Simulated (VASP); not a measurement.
# Ca3Pb (Pm-3m) in VASP: notebook

Ca3Pb is run at these levels: r2SCAN; tasks: electric field gradients.

Program: VASP 6.6.1. These are calculated values, not measurements. Logs are shortened: lines on timing, memory, paths and dates and some standing lists are left out, and cuts for length are marked.

## Step 1: The cell of the first run

The structure is cubic, space group Pm-3m (No. 221). Conventional cell: a = 5.050 Å, b = 5.050 Å, c = 5.050 Å, α = 90.00°, β = 90.00°, γ = 90.00°. Ca (site symmetry 4/mmm) has 8 Ca at 3.57 Å and 4 Pb at 3.57 Å within 4.7 Å. Pb (site symmetry m-3m) has 12 Ca at 3.57 Å within 4.7 Å.

## Step 2: Electric field gradients, r2SCAN

POSCAR

```
Ca3Pb
1.0
    5.0498575600      0.0000000000      0.0000000000
    0.0000000000      5.0498575600      0.0000000000
    0.0000000000      0.0000000000      5.0498575600
Ca Pb
3 1
Direct
    0.0000000000      0.5000000000      0.5000000000
    0.5000000000      0.5000000000      0.0000000000
    0.5000000000      0.0000000000      0.5000000000
    0.0000000000      0.0000000000      0.0000000000
```

INCAR.step1

```
SYSTEM = Ca3Pb
  ALGO = Normal
  EDIFF = 1E-4
  ENCUT = 520
  GGA = PE
  ISMEAR = -1
  LASPH = .True.
  LCHARG = .False.
  LREAL = .False.
  LWAVE = .True.
  NBANDS = 30
  NELM = 100
  PREC = Accurate
  SIGMA = 0.03
```

INCAR.step2

```
SYSTEM = Ca3Pb
  ALGO = Normal
  EDIFF = 1E-8
  ENCUT = 520
  ISIF = 2
  ISMEAR = -1
  ISTART = 1
  LASPH = .True.
  LCHARG = .False.
  LEFG = .True.
  LMIXTAU = .True.
  LREAL = .False.
  LWAVE = .False.
  METAGGA = R2SCAN
  NBANDS = 30
  NELM = 100
  PREC = Accurate
  SIGMA = 0.03
```

KPOINTS

```
k-points
0
Gamma
  8 8 8
  0 0 0
```

Potentials or basis: VASP PAW PBE potentials, release 64 (Ca_sv, Pb_d).

Command:

```sh
> cat potpaw_PBE.64/Ca_sv/POTCAR potpaw_PBE.64/Pb_d/POTCAR > POTCAR
> cp INCAR.step1 INCAR
> mpirun -np 1 vasp_std > vasp.out
> cp INCAR.step2 INCAR
> mpirun -np 1 vasp_std > vasp.out
```

OUTCAR:

```text
SYSTEM = Ca3Pb
   EDIFF = 1E-8
   ENCUT = 520
   ISIF = 2
   ISMEAR = -1
   ISTART = 1
   LASPH = .True.
   LREAL = .False.
   METAGGA = R2SCAN
   NELM = 100
   PREC = Accurate

 ion  position               nearest neighbor table
   1  0.000  0.500  0.500-   4 3.57   4 3.57   4 3.57   4 3.57
   2  0.500  0.500  0.000-   4 3.57   4 3.57   4 3.57   4 3.57
   3  0.500  0.000  0.500-   4 3.57   4 3.57   4 3.57   4 3.57
   4  0.000  0.000  0.000-   1 3.57   2 3.57   3 3.57   1 3.57   3 3.57   1 3.57   2 3.57   1 3.57
                             2 3.57   3 3.57   3 3.57   2 3.57

  LATTYP: Found a simple cubic cell.
 ALAT       =     5.0498575600

  Lattice vectors:

 A1 = (   5.0498575600,   0.0000000000,   0.0000000000)
 A2 = (   0.0000000000,   5.0498575600,   0.0000000000)
 A3 = (   0.0000000000,   0.0000000000,   5.0498575600)

Analysis of symmetry for initial positions (statically):
=====================================================================
 Subroutine PRICEL returns:
 Original cell was already a primitive cell.

 Routine SETGRP: Setting up the symmetry group for a
 simple cubic supercell.

 Subroutine GETGRP returns: Found 48 space group operations
 (whereof 48 operations were pure point group operations)
 out of a pool of 48 trial point group operations.

The static configuration has the point symmetry O_h .

Analysis of symmetry for dynamics (positions and initial velocities):
=====================================================================
 Subroutine PRICEL returns:
 Original cell was already a primitive cell.

 Routine SETGRP: Setting up the symmetry group for a
 simple cubic supercell.

 Subroutine GETGRP returns: Found 48 space group operations
 (whereof 48 operations were pure point group operations)
 out of a pool of 48 trial point group operations.

The dynamic configuration has the point symmetry O_h .

 Subroutine INISYM returns: Found 48 space group operations
 (whereof 48 operations are pure point group operations),
 and found     1 'primitive' translations

----------------------------------------------------------------------------------------

                                     Primitive cell

  volume of cell :     128.7767

  direct lattice vectors                    reciprocal lattice vectors
     5.049857560  0.000000000  0.000000000     0.198025387  0.000000000  0.000000000
     0.000000000  5.049857560  0.000000000     0.000000000  0.198025387  0.000000000
     0.000000000  0.000000000  5.049857560     0.000000000  0.000000000  0.198025387

  length of vectors
     5.049857560  5.049857560  5.049857560     0.198025387  0.198025387  0.198025387

  position of ions in fractional coordinates (direct lattice)
     0.000000000  0.500000000  0.500000000
     0.500000000  0.500000000  0.000000000
     0.500000000  0.000000000  0.500000000
     0.000000000  0.000000000  0.000000000

  ion indices of the primitive-cell ions
   primitive index   ion index
                 1           1
                 2           2
                 3           3
                 4           4

----------------------------------------------------------------------------------------

 KPOINTS: k-points

Automatic generation of k-mesh.
 Grid dimensions read from file:
 generate k-points for:    8    8    8

 Generating k-lattice:

  Cartesian coordinates                     Fractional coordinates (reciprocal lattice)
     0.024753173  0.000000000  0.000000000     0.125000000  0.000000000  0.000000000
[... 42 lines left out ...]
   number of dos      NEDOS =    301   number of ions     NIONS =      4
   total plane-waves  NPLWV =  64000
   dimension x,y,z NGX =    40 NGY =   40 NGZ =   40
   dimension x,y,z NGXF=    80 NGYF=   80 NGZF=   80
   ions per type =               3   1
   NGX,Y,Z   is equivalent  to a cutoff of  13.17, 13.17, 13.17 a.u.
   NGXF,Y,Z  is equivalent  to a cutoff of  26.34, 26.34, 26.34 a.u.
 SYSTEM =  Ca3Pb
   PREC   = accura    normal or accurate (medium, high low for compatibility)
   ISTART =      1    job   : 0-new  1-cont  2-samecut
   ICHARG =      0    charge: 1-file 2-atom 10-const
   ISPIN  =      1    spin polarized calculation?
   LNONCOLLINEAR =      F non collinear calculations
   LSORBIT =      F    spin-orbit coupling
   LASPH  =      T    aspherical Exc in radial PAW
   ENCUT  =  520.0 eV  38.22 Ry    6.18 a.u.   9.39  9.39  9.39*2*pi/ulx,y,z
   NELM   =    100;   NELMIN=  2; NELMDL=  0     # of ELM steps
   EDIFF  = 0.1E-07   stopping-criterion for ELM
   LREAL  =      F    real-space projection
   EDIFFG = 0.1E-06   stopping-criterion for IOM
   NSW    =      0    number of steps for IOM
   IBRION =     -1    ionic relax: 0-MD 1-quasi-New 2-CG
   NFREE  =      0    steps in history (QN), initial steepest desc. (CG)
   ISIF   =      2    stress and relaxation
   ISYM   =      2    0-nonsym 1-usesym 2-fastsym
   POTIM  = 0.5000    time-step for ionic-motion
   TEBEG  =    0.0;   TEEND  =   0.0 temperature during run
   PSTRESS=    0.0 pullay stress
   NELECT =      44.0000    total number of electrons
   NUPDOWN=      -1.0000    fix difference up-down
   EMIN   =  10.00;   EMAX   =-10.00  energy-range for DOS
   EFERMI =   0.00;   METHOD = LEGACY
   ISMEAR =    -1;   SIGMA  =   0.03  broadening in eV -4-tet -1-fermi 0-gaus
   EFERMI_NEDOS =   21; number of points for ismear=-14 and -15
   IALGO  =     38    algorithm
   IMIX   =      4    mixing-type and parameters
     AMIX     =   0.40;   BMIX     =  1.00
     AMIX_MAG =   1.60;   BMIX_MAG =  1.00
  volume/ion in A,a.u.               =      32.19       217.26
  Fermi-wavevector in a.u.,A,eV,Ry     =   1.144493  2.162779 17.821795  1.309865
  Thomas-Fermi vector in A             =   2.281185
   LORBIT       =      0    0 simple, 1 ext, 2 COOP (PROOUT), +10 PAW based schemes
   METAGGA = R2SCAN    functional components
   LHFCALC =     F    Hartree Fock is set to
   AEXX    =    0.0000 exact exchange contribution
   IVDW    =     0    specifies the selected vdW correction
   LEPSILON=     F    determine dielectric tensor
   LRPA    =     F    only Hartree local field effects (RPA)
 non-spin polarized calculation
  energy-cutoff  :      520.00
  volume of cell :      128.78
 maximum number of plane-waves:      3495
 NGX is ok and might be reduce to    40
   NGX = 19   NGY = 19   NGZ = 19

 number of electron      43.9999994 magnetization

 Free energy of the ion-electron system (eV)
  ---------------------------------------------------
  ext. energy  EPLUGINS =         0.00000000
  ---------------------------------------------------
  free energy    TOTEN  =       -79.29708393 eV

  energy without entropy =      -79.29610182  energy(sigma->0) =      -79.29659287

 E-fermi :   3.6567     XC(G=0):  -9.4450

 val. band max:        3.5953257001   @ k =   0.5000   0.5000   0.5000
 cond. band min:       3.8374894619   @ k =   0.5000   0.3750   0.3750
 fundamental gap:      0.2421637618
 Fermi energy:         3.6566580521

 k-point     1 :       0.0000    0.0000    0.0000
  band No.  band energies     occupation
      1     -39.5308      2.00000
      2     -39.4858      2.00000
      3     -39.4858      2.00000
      4     -19.7648      2.00000
      5     -19.7648      2.00000
      6     -19.7648      2.00000
[... 781 lines left out ...]
     29       7.0004      0.00000
     30       7.2790      0.00000

 [... further k-points ...]

------------------------ aborting loop because EDIFF is reached ----------------------------------------

  FORCE on cell =-STRESS in cart. coord.  units (eV):
  Direction    XX          YY          ZZ          XY          YZ          ZX
  --------------------------------------------------------------------------------------
  -------------------------------------------------------------------------------------
  Total       -0.0583950     -0.0583950     -0.0583950      0.0000000      0.0000000      0.0000000
  in kB       -0.7265216     -0.7265216     -0.7265216      0.0000000      0.0000000      0.0000000
  external PRESSURE =      -0.7265216 kB  Pullay stress =       0.0000000 kB

 VOLUME and BASIS-vectors are now :
 -----------------------------------------------------------------------------
  energy-cutoff  :      520.00
  volume of cell :      128.78
      direct lattice vectors                 reciprocal lattice vectors
     5.049857560  0.000000000  0.000000000     0.198025387  0.000000000  0.000000000
     0.000000000  5.049857560  0.000000000     0.000000000  0.198025387  0.000000000
     0.000000000  0.000000000  5.049857560     0.000000000  0.000000000  0.198025387

 POSITION                                       TOTAL-FORCE (eV/Angst)
 -----------------------------------------------------------------------------------
      0.00000      2.52493      2.52493         0.000000      0.000000      0.000000
      2.52493      2.52493      0.00000         0.000000      0.000000      0.000000
      2.52493      0.00000      2.52493         0.000000      0.000000      0.000000
      0.00000      0.00000      0.00000         0.000000      0.000000      0.000000
 -----------------------------------------------------------------------------------
    total drift:                               -0.000000     -0.000000     -0.000000

  FREE ENERGIE OF THE ION-ELECTRON SYSTEM (eV)
  ---------------------------------------------------
  free  energy   TOTEN  =       -79.2970839310 eV

  energy  without entropy=      -79.2961018160  energy(sigma->0) =      -79.29659287

 Electric field gradients (V/A^2)
---------------------------------------------------------------------
 ion       V_xx      V_yy      V_zz      V_xy      V_xz      V_yz
---------------------------------------------------------------------
   1      -7.488     3.744     3.744     0.000     0.000     0.000
   2       3.744     3.744    -7.488    -0.000    -0.000    -0.000
   3       3.744    -7.488     3.744     0.000    -0.000    -0.000
   4       0.000    -0.000     0.000    -0.000    -0.000     0.000
---------------------------------------------------------------------

 Electric field gradients after diagonalization (V/A^2)
 (convention: |V_zz| > |V_xx| > |V_yy|)
----------------------------------------------------------------------
 ion       V_xx      V_yy      V_zz     asymmetry (V_yy - V_xx)/ V_zz
----------------------------------------------------------------------
   1       3.744     3.744    -7.488       0.000
   2       3.744     3.744    -7.488       0.000
   3       3.744     3.744    -7.488       0.000
   4       0.000    -0.000     0.000      -0.040
----------------------------------------------------------------------

           NMR quadrupolar parameters

 Cq : quadrupolar parameter    Cq=e*Q*V_zz/h
 eta: asymmetry parameters     (V_yy - V_xx)/ V_zz
 Q  : nuclear electric quadrupole moment in mb (millibarn)
----------------------------------------------------------------------
 ion       Cq(MHz)       eta       Q (mb)
----------------------------------------------------------------------
   1      -0.018       0.000       1.000
   2      -0.018       0.000       1.000
   3      -0.018       0.000       1.000
   4       0.000      -0.040       1.000
----------------------------------------------------------------------
```

Run time: 5.7 min. Hardware: 1 thread of AMD EPYC 9R45 (Zen 5), shared host; peak memory 0.3 GiB.

Results:

- Free energy: -79.2971 eV
- Pressure: -0.1 GPa
- Band gap on the k mesh: zero (filled and empty bands touch)
- Largest electric field gradient by atom: Ca -7.5; Pb +0.0 V/Å²

Electric field gradients, principal values (V/Å²):
```tsv
atom	least	middle	greatest (by size)
1 Ca	3.744	3.744	-7.488
2 Ca	3.744	3.744	-7.488
3 Ca	3.744	3.744	-7.488
4 Pb	0.000	0.000	0.000
```

Caveat: without QUAD_EFG the Cq values of the log hold for a quadrupole moment of 1 mb, not for the nuclei; the PAW data sets were made with another functional, which shifts forces and pressure a little; spin-orbit coupling is left out, which moves the levels of the heavy elements.

## Step 3: Electric field gradients, r2SCAN

POSCAR is that of step 2.

INCAR.step1

```
  PREC = Accurate
  ENCUT = 520
  ISMEAR = -1
  SIGMA = 0.03
  LREAL = False
  LASPH = True
  NELM = 100
  NBANDS = 30
  GGA = PE
  ALGO = Normal
  EDIFF = 1E-4
  LWAVE = True
  LCHARG = False
```

INCAR.step2

```
  PREC = Accurate
  ENCUT = 520
  EDIFF = 1E-8
  ISMEAR = -1
  SIGMA = 0.03
  LREAL = False
  LASPH = True
  NELM = 100
  ALGO = Normal
  ISIF = 2
  LWAVE = False
  LCHARG = False
  METAGGA = R2SCAN
  LMIXTAU = True
  LEFG = True
  NBANDS = 30
  ISTART = 1
```

KPOINTS

```
regular mesh
0
Gamma
  8 8 8
```

Potentials or basis: VASP PAW PBE potentials, release 64 (Ca_sv, Pb_d).

Command:

```sh
> cat potpaw_PBE.64/Ca_sv/POTCAR potpaw_PBE.64/Pb_d/POTCAR > POTCAR
> cp INCAR.step1 INCAR
> mpirun -np 1 vasp_std > vasp.out
> cp INCAR.step2 INCAR
> mpirun -np 1 vasp_std > vasp.out
```

OUTCAR:

```text
PREC = Accurate
   ENCUT = 520
   EDIFF = 1E-8
   ISMEAR = -1
   LREAL = False
   LASPH = True
   NELM = 100
   ISIF = 2
   METAGGA = R2SCAN
   ISTART = 1

 ion  position               nearest neighbor table
   1  0.000  0.500  0.500-   4 3.57   4 3.57   4 3.57   4 3.57
   2  0.500  0.500  0.000-   4 3.57   4 3.57   4 3.57   4 3.57
   3  0.500  0.000  0.500-   4 3.57   4 3.57   4 3.57   4 3.57
   4  0.000  0.000  0.000-   1 3.57   2 3.57   3 3.57   1 3.57   3 3.57   1 3.57   2 3.57   1 3.57
                             2 3.57   3 3.57   3 3.57   2 3.57

  LATTYP: Found a simple cubic cell.
 ALAT       =     5.0498575600

  Lattice vectors:

 A1 = (   5.0498575600,   0.0000000000,   0.0000000000)
 A2 = (   0.0000000000,   5.0498575600,   0.0000000000)
 A3 = (   0.0000000000,   0.0000000000,   5.0498575600)

Analysis of symmetry for initial positions (statically):
=====================================================================
 Subroutine PRICEL returns:
 Original cell was already a primitive cell.

 Routine SETGRP: Setting up the symmetry group for a
[... 995 lines left out ...]
      2.52493      2.52493      0.00000         0.000000      0.000000      0.000000
      2.52493      0.00000      2.52493         0.000000      0.000000      0.000000
      0.00000      0.00000      0.00000         0.000000      0.000000      0.000000
 -----------------------------------------------------------------------------------
    total drift:                               -0.000000     -0.000000     -0.000000

  FREE ENERGIE OF THE ION-ELECTRON SYSTEM (eV)
  ---------------------------------------------------
  free  energy   TOTEN  =       -79.2970839310 eV

  energy  without entropy=      -79.2961018160  energy(sigma->0) =      -79.29659287

 Electric field gradients (V/A^2)
---------------------------------------------------------------------
 ion       V_xx      V_yy      V_zz      V_xy      V_xz      V_yz
---------------------------------------------------------------------
   1      -7.488     3.744     3.744     0.000     0.000     0.000
   2       3.744     3.744    -7.488    -0.000    -0.000    -0.000
   3       3.744    -7.488     3.744     0.000    -0.000    -0.000
   4       0.000    -0.000     0.000    -0.000    -0.000     0.000
---------------------------------------------------------------------

 Electric field gradients after diagonalization (V/A^2)
 (convention: |V_zz| > |V_xx| > |V_yy|)
----------------------------------------------------------------------
 ion       V_xx      V_yy      V_zz     asymmetry (V_yy - V_xx)/ V_zz
----------------------------------------------------------------------
   1       3.744     3.744    -7.488       0.000
   2       3.744     3.744    -7.488       0.000
   3       3.744     3.744    -7.488       0.000
   4       0.000    -0.000     0.000      -0.040
----------------------------------------------------------------------

           NMR quadrupolar parameters

 Cq : quadrupolar parameter    Cq=e*Q*V_zz/h
 eta: asymmetry parameters     (V_yy - V_xx)/ V_zz
 Q  : nuclear electric quadrupole moment in mb (millibarn)
----------------------------------------------------------------------
 ion       Cq(MHz)       eta       Q (mb)
----------------------------------------------------------------------
   1      -0.018       0.000       1.000
   2      -0.018       0.000       1.000
   3      -0.018       0.000       1.000
   4       0.000      -0.040       1.000
----------------------------------------------------------------------
```

OUTCAR.step1:

```text
PREC = Accurate
   ENCUT = 520
   ISMEAR = -1
   LREAL = False
   LASPH = True
   NELM = 100
[... 1020 lines left out ...]
      2.52493      2.52493      0.00000         0.000000      0.000000      0.000000
      2.52493      0.00000      2.52493         0.000000      0.000000      0.000000
      0.00000      0.00000      0.00000         0.000000      0.000000      0.000000
 -----------------------------------------------------------------------------------
    total drift:                               -0.000000     -0.000000     -0.000000

  FREE ENERGIE OF THE ION-ELECTRON SYSTEM (eV)
  ---------------------------------------------------
  free  energy   TOTEN  =       -10.8716013523 eV

  energy  without entropy=      -10.8675573321  energy(sigma->0) =      -10.86957934
```

Run time: 5.6 min. Hardware: 1 thread of AMD EPYC 9R45 (Zen 5), shared host; peak memory 0.3 GiB.

What came out:

```
Free energy                             : -79.2971 eV
Pressure                                : -0.1 GPa
Band gap on the k mesh                  : zero (filled and empty bands touch)
Largest electric field gradient by atom : Ca -7.5; Pb +0.0 V/Å²
```

Levels at points of the mesh, in eV from the Fermi level:
```tsv
k point	band 18	band 19	band 20	band 21	band 22	band 23	band 24	band 25	band 26	band 27
(0.00, 0.00, 0.00)	-8.56	-1.94	-0.06	-0.06	-0.06	0.68	0.68	1.45	1.45	1.45
(0.50, 0.00, 0.00)	-8.15	-3.31	-0.47	-0.47	-0.25	1.58	1.66	1.86	2.06	2.06
(0.50, 0.50, 0.00)	-7.91	-2.37	-2.37	-0.87	-0.52	1.58	1.91	1.91	2.52	2.52
(0.50, 0.50, 0.50)	-7.86	-1.37	-1.37	-1.37	-0.06	-0.06	-0.06	0.46	3.15	3.15
```

Electric field gradients, principal values (V/Å²):
| atom | least | middle | greatest (by size) |
| --- | --- | --- | --- |
| 1 Ca | 3.744 | 3.744 | -7.488 |
| 2 Ca | 3.744 | 3.744 | -7.488 |
| 3 Ca | 3.744 | 3.744 | -7.488 |
| 4 Pb | 0.000 | 0.000 | 0.000 |

Caveat: without QUAD_EFG the Cq values of the log hold for a quadrupole moment of 1 mb, not for the nuclei; the PAW data sets were made with another functional, which shifts forces and pressure a little; spin-orbit coupling is left out, which moves the levels of the heavy elements.

The gap in the log of VASP goes by the Fermi energy; the results here count the filled bands.